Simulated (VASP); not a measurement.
## HoAl3: cell size and functional

How much does the relaxed cell of HoAl3 depend on the functional? The starting structure is a computed structure from the Materials Project. The first relaxation on each setting starts from this cell expanded by 3 % in volume.

Calculated with VASP 6.6.1; Kohn-Sham DFT with plane waves and PAW; PBEsol, LDA, PBE, PBEsol + D3(BJ), r2SCAN and r2SCAN + rVV10.

### Step 1. Set-up

The structure is cubic, space group Pm-3m (No. 221). The conventional cell has a = 4.215 Å, b = 4.215 Å, c = 4.215 Å, α = 90.00°, β = 90.00°, γ = 90.00°. Nearest to Ho lie 12 Al at 2.98 Å. Nearest to Al lie 4 Ho at 2.98 Å and 8 Al at 2.98 Å. Farther neighbours are not listed.

Coordinates:

```cif
data_structure
_symmetry_space_group_name_H-M 'Pm-3m'
_symmetry_Int_Tables_number 221
_cell_length_a 4.2149
_cell_length_b 4.2149
_cell_length_c 4.2149
_cell_angle_alpha 90.000
_cell_angle_beta 90.000
_cell_angle_gamma 90.000
_cell_volume 74.88
loop_
_atom_site_label
_atom_site_type_symbol
_atom_site_symmetry_multiplicity
_atom_site_Wyckoff_symbol
_atom_site_fract_x
_atom_site_fract_y
_atom_site_fract_z
_atom_site_occupancy
Ho1 Ho 1 a 0.00000 0.00000 0.00000 1
Al1 Al 3 c 0.50000 0.00000 0.50000 1
```

### Step 2. Relaxation with PBEsol

PBEsol restores the gradient expansion of exchange and is tuned for the cells of solids. This run starts from the cell of an earlier relaxation, which isn't shown; the restart sets up the plane waves anew.

Contents of INCAR:

```
SYSTEM = HoAl3
PREC = Accurate
ENCUT = 450
EDIFF = 1E-06
NELM = 100
ISMEAR = 1
SIGMA = 0.15
LREAL = .FALSE.
ALGO = Normal
GGA = PS
NBANDS = 17
ISPIN = 2
MAGMOM = 0 0 0 0
LASPH = .TRUE.
LMAXMIX = 6
LORBIT = 11
LWAVE = .FALSE.
LCHARG = .FALSE.
KPAR = 8
IBRION = 2
NSW = 50
ISIF = 3
EDIFFG = -0.006
```

Contents of POSCAR:

```
HoAl3
1.0
    4.2033580936      0.0000000000      0.0000000000
    0.0000000000      4.2033580936      0.0000000000
    0.0000000000      0.0000000000      4.2033580936
Ho Al
1 3
Direct
    0.0000000000      0.0000000000      0.0000000000
    0.5000000000      0.0000000000      0.5000000000
    0.5000000000      0.5000000000      0.0000000000
    0.0000000000      0.5000000000      0.5000000000
```

Contents of KPOINTS:

```
Automatic mesh
0
Gamma
8 8 8
0 0 0
```

Potentials, in the order of the species: Ho_3 and Al (PBE family, release 64).

Run with:

```sh
> mpirun -np 8 vasp_std
```

Log:

```text
[banner, memory and clock lines left out]
running    8 mpi-ranks, on    1 nodes
 distrk:  each k-point on    1 cores,    8 groups
 distr:  one band on    1 cores,    1 groups

 POSCAR found type information on POSCAR HoAl
 POSCAR found :  2 types and       4 ions
|                                                                             |
|           W    W    AA    RRRRR   N    N  II  N    N   GGGG   !!!           |
|           W    W   A  A   R    R  NN   N  II  NN   N  G    G  !!!           |
|           W    W  A    A  R    R  N N  N  II  N N  N  G       !!!           |
|           W WW W  AAAAAA  RRRRR   N  N N  II  N  N N  G  GGG   !            |
|           WW  WW  A    A  R   R   N   NN  II  N   NN  G    G                |
|           W    W  A    A  R    R  N    N  II  N    N   GGGG   !!!           |
|                                                                             |
|     For optimal performance we recommend to set                             |
|       NCORE = 2 up to number-of-cores-per-socket                            |
|     NCORE specifies how many cores store one orbital (NPAR=cpu/NCORE).      |
|     This setting can greatly improve the performance of VASP for DFT.       |
|     The default, NCORE=1 might be grossly inefficient on modern             |
|     multi-core architectures or massively parallel machines. Do your        |
|     Unfortunately you need to use the default for GW and RPA                |
|     calculations (for HF NCORE is supported but not extensively tested      |
|     yet).                                                                   |
|                                                                             |

|                                                                             |
|               ----> ADVICE to this user running VASP <----                  |
|                                                                             |
|     You enforced a specific xc type in the INCAR file but a different       |
|     [... a line on the potential file left out ...]
|     I HOPE YOU KNOW WHAT YOU ARE DOING!                                     |
|                                                                             |

 LDA part: xc-table for (Slater+PW92), standard interpolation
 POSCAR, INCAR and KPOINTS ok, starting setup
 FFT: planning ... GRIDC
 FFT: planning ... GRID_SOFT
 FFT: planning ... GRID
 WAVECAR not read
 entering main loop
       N       E                     dE             d eps       ncg     rms          rms(c)
DAV:   1     0.385415790648E+02    0.38542E+02   -0.67429E+03  2772   0.815E+02
DAV:   2    -0.168978751567E+02   -0.55439E+02   -0.51427E+02  3568   0.226E+02
DAV:   3    -0.191312430886E+02   -0.22334E+01   -0.21325E+01  3844   0.375E+01
DAV:   4    -0.191586397643E+02   -0.27397E-01   -0.27313E-01  3616   0.346E+00
DAV:   5    -0.191589499027E+02   -0.31014E-03   -0.31009E-03  3544   0.376E-01    0.276E+01
DAV:   6    -0.190225729605E+02    0.13638E+00   -0.14729E-01  3720   0.162E+00    0.159E+01
DAV:   7    -0.189900675325E+02    0.32505E-01   -0.10442E-01  3439   0.163E+00    0.665E-01
DAV:   8    -0.189869067720E+02    0.31608E-02   -0.14946E-02  3927   0.943E-01    0.222E-01
DAV:   9    -0.189868961726E+02    0.10599E-04   -0.39661E-04  2960   0.121E-01    0.125E-01
DAV:  10    -0.189868861420E+02    0.10031E-04   -0.44913E-05  4040   0.560E-02    0.429E-02
DAV:  11    -0.189868863198E+02   -0.17787E-06   -0.10490E-06  2181   0.736E-03
   1 F= -.18986886E+02 E0= -.18986252E+02  d E =-.189869E+02  mag=    -0.0000
 curvature:   0.00 expect dE= 0.000E+00 dE for cont linesearch  0.000E+00
 trial: gam= 0.00000 g(F)=  0.000E+00 g(S)=  0.154E-07 ort = 0.000E+00 (trialstep = 0.100E+01)
 search vector abs. value=  0.155E-07
 reached required accuracy - stopping structural energy minimisation
```

Wall time 21 s (8 MPI ranks of Intel Xeon Platinum 8259CL at 2.50GHz (Skylake/Cascade Lake), shared host); peak memory 1.8 GiB.

Lines that name or quote the potential files are left out of all logs, and their timing lines are given in words.

OUTCAR, selected parts (step 2):

```text
ion  position               nearest neighbor table
   1  0.000  0.000  0.000-   2 2.97   3 2.97   4 2.97   2 2.97   4 2.97   3 2.97   4 2.97   4 2.97
                             2 2.97   3 2.97   2 2.97   3 2.97
   2  0.500  0.000  0.500-   1 2.97   3 2.97   4 2.97   1 2.97   3 2.97   3 2.97   4 2.97   3 2.97
                             1 2.97   4 2.97   1 2.97   4 2.97
   3  0.500  0.500  0.000-   1 2.97   2 2.97   4 2.97   2 2.97   4 2.97   1 2.97   2 2.97   2 2.97
                             1 2.97   4 2.97   4 2.97   1 2.97
   4  0.000  0.500  0.500-   1 2.97   2 2.97   3 2.97   1 2.97   3 2.97   1 2.97   2 2.97   1 2.97
                             2 2.97   3 2.97   3 2.97   2 2.97

  LATTYP: Found a simple cubic cell.
 ALAT       =     4.2033580936

 Subroutine GETGRP returns: Found 48 space group operations
 (whereof 48 operations were pure point group operations)

The static configuration has the point symmetry O_h .

 Found     35 irreducible k-points:

   k-points           NKPTS =     35   k-points in BZ     NKDIM =     35   number of bands    NBANDS=     17

   dimension x,y,z NGX =    30 NGY =   30 NGZ =   30
   dimension x,y,z NGXF=    60 NGYF=   60 NGZF=   60

   ENCUT  =  450.0 eV  33.07 Ry    5.75 a.u.   7.27  7.27  7.27*2*pi/ulx,y,z

   NELECT =      18.0000    total number of electrons

 k-points in reciprocal lattice and weights: Automatic mesh
   0.00000000  0.00000000  0.00000000       0.002
   0.12500000  0.00000000  0.00000000       0.012
   0.25000000  0.00000000  0.00000000       0.012
   0.37500000  0.00000000  0.00000000       0.012
   0.50000000  0.00000000  0.00000000       0.006
   0.12500000  0.12500000  0.00000000       0.023
   0.25000000  0.12500000  0.00000000       0.047
   0.37500000  0.12500000  0.00000000       0.047
   0.50000000  0.12500000  0.00000000       0.023
[...]
0.50000000  0.50000000  0.37500000       0.012
   0.50000000  0.50000000  0.50000000       0.002

 average (electrostatic) potential at core
       1 -29.2585       2 -73.6076       3 -73.6076       4 -73.6076

 E-fermi :   6.4504

 spin component 1
 k-point     1 :       0.0000    0.0000    0.0000
  band No.  band energies     occupation
    ...
      5       3.5003      1.00000
      6       3.5003      1.00000
      7       5.0194      1.00000
      8       5.0194      1.00000
      9       5.0194      1.00000
     10       7.9008     -0.00000
     11       8.2373     -0.00000
     12       8.2373     -0.00000
     13       8.2373     -0.00000
     14      11.0641      0.00000
    ...

 k-point     2 :       0.1250    0.0000    0.0000
  band No.  band energies     occupation
    ...
      5       2.8368      1.00000
      6       3.6153      1.00000
      7       4.9650      1.00000
      8       4.9650      1.00000
      9       5.3299      1.00000
     10       8.0611     -0.00000
     11       8.0611     -0.00000
     12       8.3067     -0.00000
     13       8.5394     -0.00000
     14       9.8625      0.00000
    ...

 k-point     3 :       0.2500    0.0000    0.0000
  band No.  band energies     occupation
    ...
      5       1.5875      1.00000
      6       3.9472      1.00000
      7       4.8217      1.00000
      8       4.8217      1.00000
      9       6.0711      1.00102
     10       7.8513     -0.00000
     11       7.8513     -0.00000
     12       8.4193     -0.00000
     13       8.4902     -0.00000
     14       9.7426      0.00000
    ...

 k-point     4 :       0.3750    0.0000    0.0000
  band No.  band energies     occupation
    ...
      4      -1.8490      1.00000
      5       0.3122      1.00000
      6       4.4263      1.00000
      7       4.6678      1.00000
      8       4.6678      1.00000
      9       7.1648     -0.00000
     10       7.2491     -0.00000
     11       7.8075     -0.00000
     12       7.8075     -0.00000
     13       8.7038     -0.00000
    ...

 k-point     5 :       0.5000    0.0000    0.0000
  band No.  band energies     occupation
    ...
      4      -1.0733      1.00000
      5      -0.6566      1.00000
      6       4.6025      1.00000
      7       4.6025      1.00000
      8       4.7365      1.00000
      9       6.7058     -0.01844
     10       7.8236     -0.00000
     11       7.8236     -0.00000
     12       8.1368     -0.00000
     13       8.8045     -0.00000
    ...

 k-point     6 :       0.1250    0.1250    0.0000
  band No.  band energies     occupation
    ...
      5       2.8222      1.00000
      6       3.1028      1.00000
      7       4.7065      1.00000
      8       4.9461      1.00000
      9       6.0490      1.00051
     10       7.5105     -0.00000
     11       7.5762     -0.00000
     12       8.7966     -0.00000
     13       9.1569     -0.00000
     14      10.4247      0.00000
    ...

  Total        0.0006531      0.0006531      0.0006531      0.0000000     -0.0000000      0.0000000
  in kB        0.0140897      0.0140897      0.0140897      0.0000000     -0.0000000      0.0000000
  external PRESSURE =       0.0140897 kB  Pullay stress =       0.0000000 kB

  energy-cutoff  :      450.00
  volume of cell :       74.27
      direct lattice vectors                 reciprocal lattice vectors
     4.203358094  0.000000000  0.000000000     0.237905022  0.000000000  0.000000000
     0.000000000  4.203358094  0.000000000     0.000000000  0.237905022  0.000000000
     0.000000000  0.000000000  4.203358094     0.000000000  0.000000000  0.237905022

 POSITION                                       TOTAL-FORCE (eV/Angst)
 -----------------------------------------------------------------------------------
      0.00000      0.00000      0.00000         0.000000      0.000000      0.000000
      2.10168      0.00000      2.10168         0.000000      0.000000      0.000000
      2.10168      2.10168      0.00000         0.000000      0.000000      0.000000
      0.00000      2.10168      2.10168         0.000000      0.000000      0.000000
 -----------------------------------------------------------------------------------
    total drift:                                0.000000     -0.000000      0.000000

  FREE ENERGIE OF THE ION-ELECTRON SYSTEM (eV)
  ---------------------------------------------------
  free  energy   TOTEN  =       -18.9868863198 eV

  energy  without entropy=      -18.9849846855  energy(sigma->0) =      -18.98625244

 reached required accuracy - stopping structural energy minimisation

 total charge
# of ion       s       p       d       tot
------------------------------------------
    1        0.364   6.732   1.627   8.723
    2        0.424   0.363   0.000   0.787
    3        0.424   0.363   0.000   0.787
    4        0.424   0.363   0.000   0.787
--------------------------------------------------
tot          1.636   7.820   1.627  11.084

 magnetization (x)
# of ion       s       p       d       tot
------------------------------------------
    1       -0.000  -0.000  -0.000  -0.000
    2        0.000   0.000   0.000   0.000
    3        0.000   0.000   0.000   0.000
    4        0.000   0.000   0.000   0.000
--------------------------------------------------
tot         -0.000  -0.000  -0.000  -0.000

[... 5 further parts left out ...]
```

The data set Ho_3 holds the 4f electrons frozen in the core, so no f bands or f moments appear. The PAW data sets were made with PBE, which is usual practice but a small mismatch for other functionals. The run keeps the 48 symmetry operations of its start, so it cannot find a distortion of lower symmetry.

With PBEsol the relaxed cell holds 18.566 Å³ an atom, -0.82 % against the starting cell, with a = 4.203 Å.

### Step 3. Relaxation with LDA

LDA, the lowest rung, knows the local density alone. This run starts from the cell of an earlier relaxation, which isn't shown; the restart sets up the plane waves anew.

INCAR: that of step 2 with these lines changed.

```diff
@@ -9,3 +9,3 @@
 ALGO = Normal
-GGA = PS
+GGA = CA
 NBANDS = 17
```

Contents of POSCAR:

```
HoAl3
1.0
    4.1691287807      0.0000000000      0.0000000000
    0.0000000000      4.1691287807      0.0000000000
    0.0000000000      0.0000000000      4.1691287807
Ho Al
1 3
Direct
    0.0000000000      0.0000000000      0.0000000000
    0.5000000000      0.0000000000      0.5000000000
    0.5000000000      0.5000000000      0.0000000000
    0.0000000000      0.5000000000      0.5000000000
```

KPOINTS is that of step 2.

Run with:

```sh
> mpirun -np 8 vasp_std
```

Log:

```text
[banner, memory and clock lines left out]
running    8 mpi-ranks, on    1 nodes
[...]
[... a notice as in an earlier step ...]

 [... a notice as in an earlier step ...]

 LDA part: xc-table for (Slater(with rela. corr.)+CA(PZ))
 , standard interpolation
 POSCAR, INCAR and KPOINTS ok, starting setup
[...]
entering main loop
       N       E                     dE             d eps       ncg     rms          rms(c)
DAV:   1     0.386887769530E+02    0.38689E+02   -0.68275E+03  2789   0.820E+02
DAV:   2    -0.175202999621E+02   -0.56209E+02   -0.52418E+02  3619   0.229E+02
DAV:   3    -0.197174787517E+02   -0.21972E+01   -0.21425E+01  3853   0.383E+01
DAV:   4    -0.197434019962E+02   -0.25923E-01   -0.25861E-01  3752   0.329E+00
[...]
DAV:   9    -0.195806360403E+02    0.10463E-04   -0.45097E-04  2942   0.129E-01    0.961E-02
DAV:  10    -0.195806313705E+02    0.46697E-05   -0.73154E-05  4272   0.761E-02    0.351E-02
DAV:  11    -0.195806311111E+02    0.25937E-06   -0.15688E-06  2387   0.105E-02
   1 F= -.19580631E+02 E0= -.19579959E+02  d E =-.195806E+02  mag=     0.0000
[...]
reached required accuracy - stopping structural energy minimisation
```

Wall time 18 s (8 MPI ranks); peak memory 1.6 GiB.

OUTCAR, selected parts (step 3):

```text
  Total        0.0013684      0.0013684      0.0013684      0.0000000      0.0000000     -0.0000000
  in kB        0.0302533      0.0302533      0.0302533      0.0000000      0.0000000     -0.0000000
  external PRESSURE =       0.0302533 kB  Pullay stress =       0.0000000 kB

 POSITION                                       TOTAL-FORCE (eV/Angst)
 -----------------------------------------------------------------------------------
      0.00000      0.00000      0.00000         0.000000      0.000000      0.000000
      2.08456      0.00000      2.08456         0.000000      0.000000      0.000000
      2.08456      2.08456      0.00000         0.000000      0.000000      0.000000
      0.00000      2.08456      2.08456         0.000000      0.000000      0.000000
 -----------------------------------------------------------------------------------
    total drift:                               -0.000000     -0.000000      0.000000

  FREE ENERGIE OF THE ION-ELECTRON SYSTEM (eV)
  ---------------------------------------------------
  free  energy   TOTEN  =       -19.5806311111 eV

  energy  without entropy=      -19.5786150924  energy(sigma->0) =      -19.57995910

 magnetization (x)
# of ion       s       p       d       tot
------------------------------------------
    1       -0.000  -0.000  -0.000  -0.000
    2       -0.000   0.000   0.000   0.000
    3       -0.000   0.000   0.000   0.000
    4       -0.000   0.000   0.000   0.000
--------------------------------------------------
tot         -0.000  -0.000  -0.000  -0.000

[... 2 parts as in an earlier step ...]

[... 2 further parts left out ...]
[key lines of the parts left out:]
E-fermi :   6.5058
```

With LDA the relaxed cell holds 18.117 Å³ an atom, -3.22 % against the starting cell, with a = 4.169 Å. That is -2.42 % from PBEsol.

[end of part 1 of 2]

[Lines on the potential files, build, host, timing and source positions are cut from VASP's logs without a mark.]

[Logs are printed without paths, hosts, clocks, repeated set-up lines and the standing remarks that a program may print on its own settings, such as how far it seeks lower states.]

[Hosts, paths, dates, database ids (printed as entryN), source tags and the programs' standing remarks are cut or masked in the printed files.]
